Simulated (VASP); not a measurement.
# B16N16O (a cell with a defect) in VASP: notebook, part 2 of 3

VASP 6.6.1. Earlier steps stand in the parts before.

## 4. Single point, PBE

Input file INCAR:

```
ALGO = Normal
EDIFF = 1E-6
ENCUT = 520
GGA = PE
GGA_COMPAT = False
ISIF = 2
ISMEAR = -1
LASPH = True
LCHARG = True
LELF = True
LREAL = Auto
LVHAR = True
LWAVE = False
NBANDS = 89
NELECT = 136.0
NELM = 120
PREC = Accurate
SIGMA = 0.01
```

Input file KPOINTS:

```
Automatic mesh
0
Gamma
  1 1 1
  0.25 0.25 0.25
```

Input file POSCAR:

```
B16N16O
1.0
   -3.6241103800      3.6241103800     -3.6241103800
    3.6241103800      3.6241103800      3.6241103800
    3.6241103800     -3.6241103800     -3.6241103800
B N O
16 16 1
Direct
    0.0072666109      0.0122104449      0.0131094241
    0.0021747406      0.2505031318      0.7575082468
    0.0191277287      0.5179620109      0.5188615420
    0.0021699118      0.7566047147      0.2513938331
    0.2577713982     -0.0047497174      0.7575038319
    0.2577725020      0.2505005104      0.5019062085
    0.2577727779      0.5010102645      0.2513961785
    0.2577722260      0.7566152000     -0.0038580503
    0.5133744022      0.0122089273      0.5069980788
    0.5082779791      0.2627185434      0.2636135216
    0.5133688836      0.5060999273      0.0131029398
    0.4964118946      0.7566109231      0.7575034180
    0.7638874675      0.0071187125      0.2636215236
    0.7638809831      0.2627207508      0.0080105176
    0.7516648817      0.5010101265      0.7575093505
    0.7516628122      0.7566065082      0.5019045529
    0.0077725282      0.0066061730      0.2575051260
    0.0077696309      0.2566071125      0.0075059800
   -0.0194901624      0.4793477068      0.7575129376
   -0.0194970607      0.7566015415      0.4802373045
    0.2577711223      0.0338685876      0.0347670150
    0.2577701565      0.2616807714      0.7575030041
    0.2577747094      0.4793441198      0.4802417193
    0.2577780205      0.7566114750      0.2625815442
    0.5350370978      0.0338718988      0.7575056254
    0.5077719239      0.2566060088      0.5075016507
    0.5077716479      0.5066079141      0.2575036084
    0.5350393053      0.7566164417      0.0347734994
    0.7577730014      0.0066075526      0.5075037201
    0.7526981008      0.2515382823      0.2524322948
    0.7577687245      0.5066063965      0.0075047383
    0.7628507993      0.7566124407      0.7575115579
    0.2577697427     -0.2433915934     -0.2425008920
```

Potentials or basis: VASP PAW PBE potentials, release 64 (B, N, O).

Launch:

```bash
cat potpaw_PBE.64/B/POTCAR potpaw_PBE.64/N/POTCAR potpaw_PBE.64/O/POTCAR > POTCAR
mpirun -np 1 vasp_std > vasp.out
```

OUTCAR:

```text
EDIFF = 1E-6
   ENCUT = 520
   GGA = PE
   ISIF = 2
   ISMEAR = -1
   LASPH = True
   LREAL = Auto
   NELECT = 136.0
   NELM = 120
   PREC = Accurate

 ion  position               nearest neighbor table
   1  0.007  0.012  0.013-  21 1.49  17 1.55  18 1.55  32 1.58
   2  0.002  0.251  0.758-  19 1.49  18 1.55  29 1.55  22 1.58
   3  0.019  0.518  0.519-  33 1.50  30 1.67  20 1.68  23 1.68  19 1.68
   4  0.002  0.757  0.251-  20 1.49  31 1.55  17 1.55  24 1.58
   5  0.258  0.995  0.758-  33 1.50  22 1.67  21 1.68  25 1.68  20 1.68
   6  0.258  0.251  0.502-  23 1.49  17 1.55  26 1.55  22 1.58
   7  0.258  0.501  0.251-  23 1.49  27 1.55  18 1.55  24 1.58
   8  0.258  0.757  0.996-  33 1.50  24 1.67  21 1.68  19 1.68  28 1.68
   9  0.513  0.012  0.507-  25 1.49  26 1.55  29 1.55  24 1.58
  10  0.508  0.263  0.264-  21 1.49  26 1.55  27 1.55  30 1.58
  11  0.513  0.506  0.013-  28 1.49  27 1.55  31 1.55  22 1.58
  12  0.496  0.757  0.758-  33 1.50  32 1.67  25 1.68  23 1.68  28 1.68
  13  0.764  0.007  0.264-  28 1.49  29 1.55  17 1.55  30 1.58
  14  0.764  0.263  0.008-  25 1.49  31 1.55  18 1.55  30 1.58
  15  0.752  0.501  0.758-  19 1.49  31 1.55  26 1.55  32 1.58
  16  0.752  0.757  0.502-  20 1.49  27 1.55  29 1.55  32 1.58
  17  0.008  0.007  0.258-  13 1.55   1 1.55   4 1.55   6 1.55
  18  0.008  0.257  0.008-  14 1.55   1 1.55   2 1.55   7 1.55
[... 13 lines left out ...]
  32  0.763  0.757  0.758-   1 1.58  15 1.58  16 1.58  12 1.67
  33  0.258  0.757  0.757-   8 1.50   5 1.50  12 1.50   3 1.50

  LATTYP: Found a body centered cubic cell.
 ALAT       =     7.2482207600

  Lattice vectors:

 A1 = (  -3.6241103800,   3.6241103800,  -3.6241103800)
 A2 = (   3.6241103800,   3.6241103800,   3.6241103800)
 A3 = (   3.6241103800,  -3.6241103800,  -3.6241103800)

Analysis of symmetry for initial positions (statically):
=====================================================================
 Subroutine PRICEL returns:
 Original cell was already a primitive cell.

 Routine SETGRP: Setting up the symmetry group for a
 body centered cubic supercell.

 Subroutine GETGRP returns: Found  2 space group operations
 (whereof  1 operations were pure point group operations)
 out of a pool of 48 trial point group operations.

The static configuration has the point symmetry C_1 .
 The point group associated with its full space group is C_1h.

Analysis of symmetry for dynamics (positions and initial velocities):
=====================================================================
 Subroutine PRICEL returns:
 Original cell was already a primitive cell.

 Routine SETGRP: Setting up the symmetry group for a
 body centered cubic supercell.

 Subroutine GETGRP returns: Found  2 space group operations
 (whereof  1 operations were pure point group operations)
 out of a pool of 48 trial point group operations.

The dynamic configuration has the point symmetry C_1 .
 The point group associated with its full space group is C_1h.

 Subroutine INISYM returns: Found  2 space group operations
 (whereof  1 operations are pure point group operations),
 and found     1 'primitive' translations

----------------------------------------------------------------------------------------

                                     Primitive cell

  volume of cell :     190.3988

  direct lattice vectors                    reciprocal lattice vectors
    -3.624110380  3.624110380 -3.624110380     0.000000000  0.137964893 -0.137964893
     3.624110380  3.624110380  3.624110380     0.137964893  0.137964893  0.000000000
     3.624110380 -3.624110380 -3.624110380     0.137964893  0.000000000 -0.137964893

[... 98 lines left out ...]
 Found      1 irreducible k-points:

 Following reciprocal coordinates:
            Coordinates               Weight
  0.250000  0.250000  0.250000      2.000000
   k-points           NKPTS =      1   k-points in BZ     NKDIM =      1   number of bands    NBANDS=     89
   number of dos      NEDOS =    301   number of ions     NIONS =     33
   total plane-waves  NPLWV = 110592
   dimension x,y,z NGX =    48 NGY =   48 NGZ =   48
   dimension x,y,z NGXF=    96 NGYF=   96 NGZF=   96
   ions per type =              16  16   1
   NGX,Y,Z   is equivalent  to a cutoff of  12.71, 12.71, 12.71 a.u.
   NGXF,Y,Z  is equivalent  to a cutoff of  25.42, 25.42, 25.42 a.u.
 SYSTEM =  unknown system
   PREC   = accura    normal or accurate (medium, high low for compatibility)
   ISTART =      0    job   : 0-new  1-cont  2-samecut
   ICHARG =      2    charge: 1-file 2-atom 10-const
   ISPIN  =      1    spin polarized calculation?
   LNONCOLLINEAR =      F non collinear calculations
   LSORBIT =      F    spin-orbit coupling
   LASPH  =      T    aspherical Exc in radial PAW
   ENCUT  =  520.0 eV  38.22 Ry    6.18 a.u.  11.67 11.67 11.67*2*pi/ulx,y,z
   NELM   =    120;   NELMIN=  2; NELMDL= -5     # of ELM steps
   EDIFF  = 0.1E-05   stopping-criterion for ELM
   LREAL  =      T    real-space projection
   EDIFFG = 0.1E-04   stopping-criterion for IOM
   NSW    =      0    number of steps for IOM
[... 5 lines left out ...]
   TEBEG  =    0.0;   TEEND  =   0.0 temperature during run
   PSTRESS=    0.0 pullay stress
   NELECT =     136.0000    total number of electrons
   NUPDOWN=      -1.0000    fix difference up-down
   EMIN   =  10.00;   EMAX   =-10.00  energy-range for DOS
   EFERMI =   0.00;   METHOD = LEGACY
   ISMEAR =    -1;   SIGMA  =   0.01  broadening in eV -4-tet -1-fermi 0-gaus
   EFERMI_NEDOS =   21; number of points for ismear=-14 and -15
   IALGO  =     38    algorithm
   IMIX   =      4    mixing-type and parameters
     AMIX     =   0.40;   BMIX     =  1.00
     AMIX_MAG =   1.60;   BMIX_MAG =  1.00
  volume/ion in A,a.u.               =       5.77        38.94
  Fermi-wavevector in a.u.,A,eV,Ry     =   1.463411  2.765446 29.137862  2.141572
  Thomas-Fermi vector in A             =   2.579509
   LORBIT       =      0    0 simple, 1 ext, 2 COOP (PROOUT), +10 PAW based schemes
   GGA     = PE    functional components
   LHFCALC =     F    Hartree Fock is set to
   AEXX    =    0.0000 exact exchange contribution
   IVDW    =     0    specifies the selected vdW correction
   LEPSILON=     F    determine dielectric tensor
   LRPA    =     F    only Hartree local field effects (RPA)
 non-spin polarized calculation
  energy-cutoff  :      520.00
  volume of cell :      190.40
 maximum number of plane-waves:      5072
 NGX is ok and might be reduce to    48
   NGX = 23   NGY = 23   NGZ = 23

 number of electron     136.0000004 magnetization

 Free energy of the ion-electron system (eV)
  ---------------------------------------------------
  ext. energy  EPLUGINS =         0.00000000
  ---------------------------------------------------
  free energy    TOTEN  =      -254.02263851 eV

  energy without entropy =     -254.02263851  energy(sigma->0) =     -254.02263851

 E-fermi :   8.4167     XC(G=0): -13.0315

 val. band max:        8.1552471800   @ k =   0.2500   0.2500   0.2500
 cond. band min:      14.7649191733   @ k =   0.2500   0.2500   0.2500
 fundamental gap:      6.6096719934
 Fermi energy:         8.4166597191

 k-point     1 :       0.2500    0.2500    0.2500
  band No.  band energies     occupation
      1     -14.8587      2.00000
      2     -11.3926      2.00000
      3     -11.3925      2.00000
      4     -11.3924      2.00000
      5      -9.4877      2.00000
      6      -8.3333      2.00000
[... 72 lines left out ...]
     79      15.7538      0.00000
     80      16.5468      0.00000
 [bands above 80 left out]

------------------------ aborting loop because EDIFF is reached ----------------------------------------

  FORCE on cell =-STRESS in cart. coord.  units (eV):
  Direction    XX          YY          ZZ          XY          YZ          ZX
  --------------------------------------------------------------------------------------
  -------------------------------------------------------------------------------------
  Total       55.9848739     55.9848739     55.9899614     -0.0039122     -0.0025974     -0.0025974
  in kB      471.1042758    471.1042758    471.1470859     -0.0329206     -0.0218565     -0.0218566
  external PRESSURE =     471.1185458 kB  Pullay stress =       0.0000000 kB

 VOLUME and BASIS-vectors are now :
 -----------------------------------------------------------------------------
  energy-cutoff  :      520.00
  volume of cell :      190.40
      direct lattice vectors                 reciprocal lattice vectors
    -3.624110380  3.624110380 -3.624110380     0.000000000  0.137964893 -0.137964893
     3.624110380  3.624110380  3.624110380     0.137964893  0.137964893  0.000000000
     3.624110380 -3.624110380 -3.624110380     0.137964893  0.000000000 -0.137964893

 POSITION                                       TOTAL-FORCE (eV/Angst)
 -----------------------------------------------------------------------------------
      0.06543      0.02308     -0.02959         0.000238     -0.014329      0.015422
      3.64526     -1.82956     -1.84532        -0.015824     -0.000918     -0.013805
      3.68824      0.06606     -0.07258        -0.054164     -0.054164      0.055303
      3.64523      1.83880      1.82308        -0.015877      0.013894      0.000023
      5.41798      1.79581     -0.07257         0.054307      0.054307      0.055317
      1.79261      0.02307     -1.84532        -0.000918     -0.015824     -0.013805
[... 25 lines left out ...]
      2.72270      2.76140     -2.76791         0.009652     -0.010155      0.010670
      4.55311      0.93096     -0.93741        -0.001709     -0.001709     -0.000505
 -----------------------------------------------------------------------------------
    total drift:                               -0.159830      0.152309      0.002627

  FREE ENERGIE OF THE ION-ELECTRON SYSTEM (eV)
  ---------------------------------------------------
  free  energy   TOTEN  =      -254.0226385071 eV

  energy  without entropy=     -254.0226385071  energy(sigma->0) =     -254.02263851
```

Run time: 2.3 min. Hardware: 1 thread of Intel Xeon 8259CL, shared host; peak memory 0.32 GiB.

Results:

- Free energy: -254.0226 eV
- Largest force: 0.095 eV/Å

Forces on the atoms (eV/Å):
```
B    0.000 -0.014  0.015
B   -0.016 -0.001 -0.014
B   -0.054 -0.054  0.055
B   -0.016  0.014  0.000
B    0.054  0.054  0.055
B   -0.001 -0.016 -0.014
B    0.000  0.014  0.016
B    0.055 -0.055 -0.055
B   -0.014  0.000  0.015
B   -0.001  0.016 -0.016
B   -0.014 -0.014 -0.001
B   -0.055  0.055 -0.055
B    0.016  0.016  0.000
B    0.016 -0.001 -0.016
B    0.014  0.000  0.016
B    0.014 -0.016  0.000
N    0.000  0.001 -0.001
N    0.000  0.001 -0.001
N    0.000  0.032  0.000
N    0.001  0.001 -0.032
N   -0.032  0.000  0.000
N   -0.010 -0.010 -0.011
N    0.032  0.000  0.000
N   -0.010  0.010  0.011
N    0.000 -0.032  0.000
N    0.001  0.000 -0.001
N    0.000  0.000  0.000
N   -0.001 -0.001  0.032
N    0.001  0.000 -0.001
N    0.010  0.010 -0.010
N    0.000  0.000  0.000
N    0.010 -0.010  0.011
O   -0.002 -0.002 -0.001
```

Levels at points of the mesh, in eV from the Fermi level:
```csv
k point,band 65,band 66,band 67,band 68,band 69,band 70,band 71,band 72
"(0.25, 0.25, 0.25)",-1.70,-0.26,-0.26,-0.26,6.35,6.35,6.35,6.72
```

Caveat: the k points lie up to 1.23 Å⁻¹ apart, too coarse for converged energies, forces and pressures; the cell carries a net charge on a neutralising background, which shifts energy and pressure; the cell is charged against a uniform background, so pressure and absolute levels hang on convention.

(Continued in part 3 of 3.)
